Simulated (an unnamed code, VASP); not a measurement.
# Cross-check of Co3O4 between VASP and the unnamed code, part 3 of 3

One calculation is typed for both programs; each brings its own data sets. How far apart do they land? The cell is taken from a series of runs on this material, whose earlier steps may have relaxed, scaled, displaced or heated it; both programs get it as it stands.

VASP 6.6.1 and the unnamed code.

So far: Set-up; the unnamed code: relaxation of cell and atoms, PBEsol, pair 1; VASP: relaxation of cell and atoms, PBEsol, pair 1; Comparison; the unnamed code: relaxation of cell and atoms, PBEsol, pair 2.

## Step 6: VASP: relaxation of cell and atoms, PBEsol, pair 2

Level of this step: PBEsol, spin-polarised from an antiferromagnetic start; plane waves and PAW (Co, O) (VASP).

The same cell, functional, mesh and smearing now go to VASP, with its own data sets.

Contents of INCAR:

```
SYSTEM = Co3O4
PREC = Accurate
ENCUT = 600
EDIFF = 1E-07
NELM = 200
ISMEAR = 0
SIGMA = 0.01
LREAL = .FALSE.
ALGO = Normal
GGA = PS
NBANDS = 72
ISPIN = 2
MAGMOM = 2.01 -2.01 -0 -0 -0 -0 0.05 -0.05 0.05 -0.05 0.05 -0.05 0.05 -0.05
LASPH = .TRUE.
LMAXMIX = 4
LORBIT = 11
LWAVE = .FALSE.
LCHARG = .FALSE.
ISIF = 3
IBRION = 2
NSW = 80
EDIFFG = -0.005
GGA_COMPAT = .FALSE.
NELMIN = 4
KPAR = 4
```

Contents of POSCAR:

```
Co3O4
1.0
    0.0000000000      3.9872200000      3.9872200000
    3.9872200000      0.0000000000      3.9872200000
    3.9872200000      3.9872200000      0.0000000000
Co O
6 8
Direct
    0.7500000627      0.7500000627      0.7499998119
    0.5000000627      0.5000000627      0.4999998119
    0.1250000627      0.1250000627      0.1249998119
    0.6250000627      0.1250000627      0.1249998119
    0.1250000627      0.1250000627      0.6249998119
    0.1250000627      0.6250000627      0.1249998119
    0.8874159189      0.8874159189      0.8874156681
    0.9122476312      0.3625842065      0.3625839557
    0.8874159189      0.8874159189      0.3377522434
    0.3625842065      0.9122476312      0.3625839557
    0.3377524942      0.8874159189      0.8874156681
    0.3625842065      0.3625842065      0.3625839557
    0.8874159189      0.3377524942      0.8874156681
    0.3625842065      0.3625842065      0.9122473804
```

Contents of KPOINTS:

```
Automatic mesh
0
Gamma
8 8 8
0 0 0
```

The projector-augmented-wave data sets are Co and O (PBE family, release 64).

Run with:

```console
mpirun -np 4 vasp_std
```

Numbers of over 12 decimals in the logs are rounded to 6 here.

Output:

```text
[banner, memory and clock lines left out]
running    4 mpi-ranks, on    1 nodes
[...]
[... a notice as in an earlier step ...]

 LDA part: xc-table for (Slater+PW92), standard interpolation
 POSCAR, INCAR and KPOINTS ok, starting setup
[...]
entering main loop
       N       E                     dE             d eps       ncg     rms          rms(c)
DAV:   1     0.128814493631E+04    0.12881E+04   -0.49745E+04  8352   0.197E+03
DAV:   2     0.116038589813E+03   -0.11721E+04   -0.10665E+04  8392   0.497E+02
DAV:   3    -0.107621857631E+03   -0.22366E+03   -0.20541E+03  8888   0.226E+02
DAV:   4    -0.124056070985E+03   -0.16434E+02   -0.16018E+02  9608   0.621E+01
[...]
DAV:  20    -0.103151748860E+03   -0.97785E-07   -0.69427E-06 11176   0.249E-02    0.379E-03
DAV:  21    -0.103151748989E+03   -0.12899E-06   -0.10367E-06  8800   0.700E-03    0.359E-03
DAV:  22    -0.103151749019E+03   -0.30206E-07   -0.29780E-08  5568   0.116E-03
   1 F= -.10315175E+03 E0= -.10315175E+03  d E =-.103152E+03  mag=    -0.0000
[... from here on, the cycles between the ionic steps are left out ...]
   2 F= -.10315241E+03 E0= -.10315241E+03  d E =-.659349E-03  mag=    -0.0000
   3 F= -.10315244E+03 E0= -.10315244E+03  d E =-.695127E-03  mag=    -0.0000
   4 F= -.10315246E+03 E0= -.10315246E+03  d E =-.150774E-04  mag=    -0.0000
   5 F= -.10315250E+03 E0= -.10315250E+03  d E =-.523337E-04  mag=    -0.0000
[...]
reached required accuracy - stopping structural energy minimisation
```

From OUTCAR (step 6):

```text
  Total       -0.0050896     -0.0050896     -0.0050896      0.0000000      0.0000000      0.0000000
  in kB       -0.0644459     -0.0644459     -0.0644459      0.0000000      0.0000000      0.0000000
  external PRESSURE =      -0.0644459 kB  Pullay stress =       0.0000000 kB

 POSITION                                       TOTAL-FORCE (eV/Angst)
 -----------------------------------------------------------------------------------
      5.97697      5.97697      5.97697        -0.000000     -0.000000     -0.000000
      3.98465      3.98465      3.98465        -0.000000     -0.000000     -0.000000
      0.99616      0.99616      0.99616        -0.000000     -0.000000     -0.000000
      0.99616      2.98849      2.98849        -0.000000     -0.000000     -0.000000
      2.98849      2.98849      0.99616        -0.000000     -0.000000     -0.000000
      2.98849      0.99616      2.98849        -0.000000     -0.000000     -0.000000
      7.07066      7.07066      7.07066        -0.000110     -0.000110     -0.000110
      2.89096      5.07833      5.07834         0.000110     -0.000110     -0.000110
      4.88329      4.88329      7.07066         0.000110      0.000110     -0.000110
      5.07833      2.89096      5.07834        -0.000110      0.000110     -0.000110
      7.07066      4.88329      4.88329        -0.000110      0.000110      0.000110
      2.89096      2.89096      2.89096         0.000110      0.000110      0.000110
      4.88329      7.07066      4.88329         0.000110     -0.000110      0.000110
      5.07833      5.07833      2.89096        -0.000110     -0.000110      0.000110
 -----------------------------------------------------------------------------------
    total drift:                                0.002358      0.002358     -0.002555

  FREE ENERGIE OF THE ION-ELECTRON SYSTEM (eV)
  ---------------------------------------------------
  free  energy   TOTEN  =      -103.1524964797 eV

  energy  without entropy=     -103.1524964797  energy(sigma->0) =     -103.15249648

 magnetization (x)
# of ion       s       p       d       tot
------------------------------------------
    1        0.010   0.066   2.099   2.175
    2       -0.010  -0.066  -2.099  -2.175
    3        0.000   0.000   0.000   0.000
    4        0.000   0.000   0.000   0.000
    5        0.000   0.000   0.000   0.000
    6        0.000   0.000   0.000   0.000
    7        0.006   0.045   0.000   0.051
    8       -0.006  -0.045   0.000  -0.051
    9        0.006   0.045   0.000   0.051
   10       -0.006  -0.045   0.000  -0.051
   11        0.006   0.045   0.000   0.051
   12       -0.006  -0.045   0.000  -0.051
   13        0.006   0.045   0.000   0.051
   14       -0.006  -0.045   0.000  -0.051
--------------------------------------------------
tot          0.000   0.000  -0.000  -0.000

[... 2 parts as in an earlier step ...]

[... 2 further parts left out ...]
[key lines of the parts left out:]
E-fermi :   7.5221
```

## Step 7: Side by side

What differs besides the data sets and the points named for the pairs above, as far as they apply: the data sets hold 150 valence electrons in the unnamed code (on its PAW soft_1 files) and 102 in VASP. Total energies have different zeros and are not compared.

The two programs side by side:

| quantity | unnamed code | VASP | difference |
| --- | --- | --- | --- |
| volume (Å³) | 126.83 | 126.53 | +0.24 % |
| edge a after relaxation, in the typed setting (Å) | 5.640 | 5.635 | +0.08 % |
| moment on Co1 (μB) | 2.01 | 2.17 | -0.17 |
| moment on Co2 (μB) | -2.01 | -2.17 | +0.17 |
| moment on O7 (μB) | 0.05 | 0.05 | 0.00 |
| moment on O8 (μB) | -0.05 | -0.05 | 0.00 |
| moment on O12 (μB) | -0.05 | -0.05 | 0.00 |
| moment on O11 (μB) | 0.05 | 0.05 | 0.00 |
| moment on O10 (μB) | -0.05 | -0.05 | 0.00 |
| moment on O9 (μB) | 0.05 | 0.05 | 0.00 |

## Step 8: What came out

```json
{
 "difference in volume (relaxation of cell and atoms, PBEsol, pair 1)": "0.24 %",
 "difference in volume (relaxation of cell and atoms, PBEsol, pair 2)": "0.24 %"
}
```

What this shows: The difference in volume is 0.24 % (relaxation of cell and atoms, PBEsol, pair 1), within the 1.2 % picked in this series as the mark of a large difference, as far as the stopping tolerances let one tell. The data sets hold unlike numbers of valence electrons (150 in the unnamed code and 102 in VASP), so part of the differences may come from the potentials. 1 further pair of this series is not shown here. Such differences can come from data sets, numerical settings and the points named under the comparisons, not from the functional's error against experiment.

[Lines on the potential files, build, host, timing and source positions are cut from VASP's logs without a mark.]

[Logs are printed without paths, hosts, clocks, repeated set-up lines and the standing remarks that a program may print on its own settings, such as how far it seeks lower states.]

[Hosts, paths, dates, database ids (printed as entryN), source tags and the programs' standing remarks are cut or masked in the printed files.]

[VASP runs that did not converge can be left out without a line of their own.]
